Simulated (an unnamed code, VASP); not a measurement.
# LaC2: VASP beside the unnamed code

```
CELL_PARAMETERS angstrom
-1.96700 1.96700 3.28600
1.96700 -1.96700 3.28600
1.96700 1.96700 -3.28600
ATOMIC_POSITIONS crystal
La 0.00000 0.00000 0.00000
C 0.40300 0.40300 0.00000
C 0.59700 0.59700 0.00000
```

Alike in both runs: task single point; functional PBEsol; k mesh 10 × 10 × 10; no spin polarisation.

```csv
,VASP,unnamed code
version,VASP 6.6.1,unnamed code
potentials or method,"VASP PAW PBE potentials, release 64 (La, C)","plane waves, PAW"
plane-wave cutoff (eV),520,420
occupations,"methfessel-paxton of order 1, width 0.1 eV","cold, width 0.1 eV"
valence electrons in the cell,19,19
```

|  | VASP | unnamed code | unnamed code less VASP |
| --- | --- | --- | --- |
| rms of the force components (eV/Å) | 0.676 | 0.610 | -0.0667 |

VASP's potentials were made for PBE, not for PBEsol. Atom by atom the forces differ by 0.067 eV/Å (rms over components).

Spin-orbit coupling is off throughout.
